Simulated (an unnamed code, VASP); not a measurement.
# BaTe: VASP beside the unnamed code, part 2 of 2

Wanted: the spread between two codes on one cell, functional and k mesh.

VASP 6.6.1 and the unnamed code.

So far: Starting point; the unnamed code: band structure, HSE06.

The database entry behind the starting cell differs from later determinations by our own check (about 0.2 % short), so it need not match the best structure at ambient conditions.

## 3. VASP: band structure, HSE06

Level of this step: HSE06; plane waves and PAW (Ba_sv, Te) (VASP).

The same cell, functional, mesh and smearing now go to VASP, with its own data sets and cutoff.

Lines of VASP's logs that name or quote its potential files are left out.

INCAR

```
SYSTEM = BaTe
PREC = Accurate
ENCUT = 350
EDIFF = 1E-06
NELM = 100
ISMEAR = 0
SIGMA = 0.03
LREAL = .FALSE.
ALGO = Normal
LHFCALC = .TRUE.
AEXX = 0.25
GGA = PE
HFSCREEN = 0.2
LASPH = .TRUE.
NBANDS = 14
PRECFOCK = Fast
LORBIT = 11
LWAVE = .FALSE.
LCHARG = .FALSE.
KPAR = 4
```

POSCAR

```
BaTe
1.0
    0.0000000000      3.4930000000      3.4930000000
    3.4930000000      0.0000000000      3.4930000000
    3.4930000000      3.4930000000      0.0000000000
Ba Te
1 1
Direct
    0.0000000000      0.0000000000      0.0000000000
    0.5000000000      0.5000000000      0.5000000000
```

KPOINTS

```
Automatic mesh
0
Gamma
4 4 4
0 0 0
```

KPOINTS_OPT

```
Line mode
10
Line-mode
Reciprocal
  0.00000000   0.00000000   0.00000000 GAMMA
  0.50000000   0.00000000   0.50000000 X

  0.50000000   0.00000000   0.50000000 X
  0.50000000   0.25000000   0.75000000 W

  0.50000000   0.25000000   0.75000000 W
  0.37500000   0.37500000   0.75000000 K

  0.37500000   0.37500000   0.75000000 K
  0.00000000   0.00000000   0.00000000 GAMMA

  0.00000000   0.00000000   0.00000000 GAMMA
  0.50000000   0.50000000   0.50000000 L

  0.50000000   0.50000000   0.50000000 L
  0.62500000   0.25000000   0.62500000 U

  0.62500000   0.25000000   0.62500000 U
  0.50000000   0.25000000   0.75000000 W

  0.50000000   0.25000000   0.75000000 W
  0.50000000   0.50000000   0.50000000 L

  0.50000000   0.50000000   0.50000000 L
  0.37500000   0.37500000   0.75000000 K

  0.62500000   0.25000000   0.62500000 U
  0.50000000   0.00000000   0.50000000 X
```

The projector-augmented-wave data sets are Ba_sv and Te (PBE family, release 64).

Command:

```bash
$ mpirun -np 4 vasp_std
```

Numbers of over 12 decimals in the logs are rounded to 6 here.

Log:

```text
[banner, memory and clock lines left out]
running    4 mpi-ranks, on    1 nodes
 distrk:  each k-point on    1 cores,    4 groups
 distr:  one band on    1 cores,    1 groups

 POSCAR found type information on POSCAR BaTe
 POSCAR found :  2 types and       2 ions
 LDA part: xc-table for (Slater+PW92), standard interpolation
 found WAVECAR, reading the header
 POSCAR, INCAR and KPOINTS ok, starting setup
 FFT: planning ... GRIDC
 FFT: planning ... GRID_SOFT
 FFT: planning ... GRID
 reading WAVECAR
 the WAVECAR file was read successfully
 initial charge from wavefunction
 entering main loop
       N       E                     dE             d eps       ncg     rms          rms(c)
DAV:   1    -0.980176981878E+01   -0.98018E+01   -0.12573E+00   230   0.695E+00    0.100E+01
DAV:   2    -0.981270146065E+01   -0.10932E-01   -0.35280E-02   280   0.119E+00    0.657E+00
DAV:   3    -0.981129773742E+01    0.14037E-02   -0.14465E-03   278   0.249E-01    0.399E+00
DAV:   4    -0.981094223345E+01    0.35550E-03   -0.60069E-04   266   0.139E-01    0.242E+00
DAV:   5    -0.981087673049E+01    0.65503E-04   -0.14379E-04   288   0.698E-02    0.145E+00
DAV:   6    -0.981086222411E+01    0.14506E-04   -0.24599E-05   306   0.311E-02    0.860E-01
DAV:   7    -0.981085971907E+01    0.25050E-05   -0.59400E-06   274   0.183E-02    0.507E-01
DAV:   8    -0.981086137933E+01   -0.16603E-05   -0.24558E-06   254   0.119E-02    0.299E-01
DAV:   9    -0.981086266724E+01   -0.12879E-05   -0.11081E-06   178   0.805E-03    0.176E-01
DAV:  10    -0.981086386317E+01   -0.11959E-05   -0.65312E-07   148   0.613E-03    0.102E-01
DAV:  11    -0.981086464472E+01   -0.78154E-06   -0.22694E-07   136   0.376E-03
   1 F= -.98108646E+01 E0= -.98108646E+01  d E =-.640847E-11
 Start KPOINTS_OPT (optional k-point list driver)
k-point batch [1-8\100]
       N       E                     dE             ncg
DAV:   1    -0.361945764060E+03   -0.16923E+04      224
DAV:   2    -0.981515492371E+03   -0.61957E+03      290
DAV:   3    -0.104713834202E+04   -0.65623E+02      290
DAV:   4    -0.104849133850E+04   -0.13530E+01      290
DAV:   5    -0.104851635976E+04   -0.25021E-01      316
DAV:   6    -0.104851683075E+04   -0.47099E-03      312
DAV:   7    -0.104851683559E+04   -0.48388E-05      212
DAV:   8    -0.104851683567E+04   -0.80666E-07      160
[...]
k-point batch [97-100\100]
       N       E                     dE             ncg
DAV:   1     0.116832624942E+04   -0.17720E+04      112
DAV:   2     0.894094244672E+03   -0.27423E+03      136
DAV:   3     0.869984013169E+03   -0.24110E+02      156
DAV:   4     0.869386016673E+03   -0.59800E+00      150
DAV:   5     0.869369885519E+03   -0.16131E-01      158
DAV:   6     0.869369570045E+03   -0.31547E-03      144
DAV:   7     0.869369560519E+03   -0.95262E-05      128
DAV:   8     0.869369560109E+03   -0.41001E-06      112
```

Parts of OUTCAR (step 3):

```text
ion  position               nearest neighbor table
   1  0.000  0.000  0.000-   2 3.49   2 3.49   2 3.49   2 3.49   2 3.49   2 3.49
   2  0.500  0.500  0.500-   1 3.49   1 3.49   1 3.49   1 3.49   1 3.49   1 3.49

  LATTYP: Found a face centered cubic cell.
 ALAT       =     6.9860000000

 Subroutine GETGRP returns: Found 48 space group operations
 (whereof 48 operations were pure point group operations)

The static configuration has the point symmetry O_h .

 Found      8 irreducible k-points:

   k-points           NKPTS =      8   k-points in BZ     NKDIM =     64   number of bands    NBANDS=     14

   dimension x,y,z NGX =    30 NGY =   30 NGZ =   30
   dimension x,y,z NGXF=    60 NGYF=   60 NGZF=   60

   ENCUT  =  350.0 eV  25.72 Ry    5.07 a.u.   7.54  7.54  7.54*2*pi/ulx,y,z

   NELECT =      16.0000    total number of electrons

 k-points in reciprocal lattice and weights: Automatic mesh
   0.00000000  0.00000000  0.00000000       0.016
   0.25000000  0.00000000  0.00000000       0.125
   0.50000000  0.00000000  0.00000000       0.062
   0.25000000  0.25000000  0.00000000       0.094
   0.50000000  0.25000000  0.00000000       0.375
  -0.25000000  0.25000000  0.00000000       0.188
   0.50000000  0.50000000  0.00000000       0.047
  -0.25000000  0.50000000  0.25000000       0.094

  exchange ACFDT corr.  =         0.00000000  see jH, gK, PRB 81, 115126

 average (electrostatic) potential at core
       1 -33.4038       2 -86.3776

 E-fermi :   1.9204

 k-point     1 :       0.0000    0.0000    0.0000
  band No.  band energies     occupation
    ...
      4     -11.2194      2.00000
      5      -8.6233      2.00000
      6       1.7909      2.00000
      7       1.7909      2.00000
      8       1.7909      2.00000
      9       5.4853      0.00000
     10       5.5777      0.00000
     11       5.5777      0.00000
     12       5.5777      0.00000
     13       6.2099      0.00000
    ...

 k-point     2 :       0.2500    0.0000    0.0000
  band No.  band energies     occupation
    ...
      4     -11.2235      2.00000
      5      -8.1648      2.00000
      6       0.3388      2.00000
      7       1.0854      2.00000
      8       1.0854      2.00000
      9       5.7300      0.00000
     10       6.3532      0.00000
     11       6.3532      0.00000
     12       7.5081      0.00000
     13       7.8418      0.00000
    ...

 k-point     3 :       0.5000    0.0000    0.0000
  band No.  band energies     occupation
    ...
      4     -11.2274      2.00000
      5      -7.7374      2.00000
      6      -0.6397      2.00000
      7       0.5831      2.00000
      8       0.5831      2.00000
      9       6.7356      0.00000
     10       7.5794      0.00000
     11       7.7614      0.00000
     12       7.7614      0.00000
     13       9.6666      0.00000
    ...

  energy-cutoff  :      350.00
  volume of cell :       85.24
      direct lattice vectors                 reciprocal lattice vectors
     0.000000000  3.493000000  3.493000000    -0.143143430  0.143143430  0.143143430
     3.493000000  0.000000000  3.493000000     0.143143430 -0.143143430  0.143143430
     3.493000000  3.493000000  0.000000000     0.143143430  0.143143430 -0.143143430

 POSITION                                       TOTAL-FORCE (eV/Angst)
 -----------------------------------------------------------------------------------
      0.00000      0.00000      0.00000        -0.000000      0.000000      0.000000
      3.49300      3.49300      3.49300         0.000000     -0.000000     -0.000000
 -----------------------------------------------------------------------------------
    total drift:                               -0.000000     -0.000001     -0.000001

  FREE ENERGIE OF THE ION-ELECTRON SYSTEM (eV)
  ---------------------------------------------------
  free  energy   TOTEN  =        -9.8108646447 eV

  energy  without entropy=       -9.8108646447  energy(sigma->0) =       -9.81086464

 total charge
# of ion       s       p       d       tot
------------------------------------------
    1        2.006   5.616   0.239   7.862
    2        1.303   2.300   0.003   3.605
--------------------------------------------------
tot          3.309   7.916   0.242  11.467

[... 3 further parts left out ...]
```

The k-mesh is coarse for exact exchange; levels may shift by about 0.1 eV on a finer one. Harder data sets than Ba_sv exist (the GW ones), and pressures, volumes and forces can shift noticeably with them.

## 4. Differences

Known differences besides the PAW data sets themselves: exact exchange at q = 0 is treated differently, which shows on coarse meshes; VASP keeps PBE cores, the unnamed code makes them for the functional; the data sets hold 26 valence electrons in the unnamed code (default PAW (the set named soft_2) files) and 16 in VASP; the cutoff is 420 eV in the unnamed code and 350 eV in VASP; VASP takes a coarser grid for exact exchange (PRECFOCK = Fast). Total energies have different zeros and are not compared.

The two programs side by side:

| quantity | unnamed code | VASP | difference |
| --- | --- | --- | --- |
| gap over the path points (eV) | 2.294 | 2.239 | +0.055 |

Levels at points of the path, from each program's valence-band top (eV; 3 filled, then empty):

```csv
k (reciprocal lattice),unnamed code,VASP
0.000 0.000 0.000,0.00 0.00 0.00 3.83 3.85 3.85,0.00 0.00 0.00 3.69 3.79 3.79
0.500 0.000 0.500,-1.22 -0.41 -0.41 2.29 5.46 5.64,-1.27 -0.43 -0.43 2.24 5.40 5.55
0.500 0.222 0.722,-1.31 -1.04 -0.92 4.03 4.76 5.81,-1.36 -1.09 -0.97 4.02 4.76 5.76
0.403 0.347 0.750,-1.32 -1.11 -0.81 3.45 5.74 6.21,-1.37 -1.17 -0.85 3.42 5.75 6.16
0.125 0.125 0.250,-1.11 -0.59 -0.27 3.92 4.16 4.46,-1.15 -0.63 -0.29 3.90 4.12 4.37
0.278 0.278 0.278,-1.59 -0.76 -0.76 4.04 4.76 4.76,-1.64 -0.80 -0.80 4.02 4.73 4.73
0.556 0.389 0.556,-2.09 -1.10 -1.07 4.56 5.40 5.96,-2.14 -1.16 -1.12 4.55 5.39 5.92
0.583 0.250 0.667,-1.32 -1.11 -0.82 3.52 5.55 6.15,-1.37 -1.16 -0.87 3.50 5.56 6.10
0.500 0.306 0.694,-1.50 -1.00 -0.97 4.42 4.48 6.10,-1.55 -1.05 -1.02 4.41 4.47 6.06
0.486 0.486 0.528,-2.35 -1.15 -1.15 4.90 5.79 6.02,-2.41 -1.20 -1.20 4.92 5.74 5.96
```

Among the levels compared (up to four filled and three empty ones at each point), filled levels agree within 58 meV and empty ones within 131 meV.

## 5. Outcome

| Item | Value |
| --- | --- |
| difference in gap over the path points (band structure, HSE06) | 0.055 eV |

What this shows: The difference in gap over the path points is 0.055 eV (band structure, HSE06), within the 0.08 eV picked in this series as the mark of a large difference. How closely two codes agree says nothing of how well the functional describes the real material.

[Lines on the potential files, build, host, timing and source positions are cut from VASP's logs without a mark.]

[Logs are printed without paths, hosts, clocks, repeated set-up lines and the standing remarks that a program may print on its own settings, such as how far it seeks lower states.]

[Hosts, paths, dates, database ids (printed as entryN), source tags and the programs' standing remarks are cut or masked in the printed files.]
